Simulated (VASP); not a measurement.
# EuMn₂P₂: spin-polarised run without U

EuMn₂P₂, P-3m1 (no. 164), 5 atoms in the cell. LDA; PAW potentials Eu, Mn_pv, P (PBE set).

Form of DFT+U: none; U: none; Moments started: antiparallel.

## Input

INCAR:
```
SYSTEM = EuMn2P2
PREC = Accurate
ENCUT = 520
EDIFF = 1E-6
NELM = 200
ALGO = Normal
ISMEAR = 0
SIGMA = 0.05
LREAL = .False.
LASPH = .True.
LMAXMIX = 6
LORBIT = 11
LWAVE = .False.
LCHARG = .False.
GGA = CA
VOSKOWN = 1
ISPIN = 2
MAGMOM = 8 -5 5 0 0
ISIF = 2
AMIX = 0.2
BMIX = 1E-4
AMIX_MAG = 0.8
BMIX_MAG = 1E-4
```

KPOINTS:
```
k-points
0
Gamma
  6 6 3
```

POSCAR:
```
EuMn2P2
1.0
    4.1430000000      0.0000000000      0.0000000000
   -2.0715000000      3.5879432479      0.0000000000
    0.0000000000      0.0000000000      7.0340000000
Eu Mn P
1 2 2
Direct
    0.0000000000      0.0000000000      0.0000000000
    0.6666666667      0.3333333333      0.3800000000
    0.3333333333      0.6666666667      0.6200000000
    0.6666666667      0.3333333333      0.7400000000
    0.3333333333      0.6666666667      0.2600000000
```

Commands:
```
cat potpaw_PBE.64/Eu/POTCAR potpaw_PBE.64/Mn_pv/POTCAR potpaw_PBE.64/P/POTCAR > POTCAR
mpirun -np 4 vasp_std > vasp.out
```

## Result

- Gap (eV): 0.00
- Largest site moment (muB): 6.50

The moments started antiparallel.

Limits: The cell is the same for all forms and was relaxed for none; one set of starting moments was run, so another spin state or magnetic order may lie lower.

VASP 6.6.1 took 74 s on 4 cores (Intel Xeon Platinum 8488C (Sapphire Rapids)), a shared host.
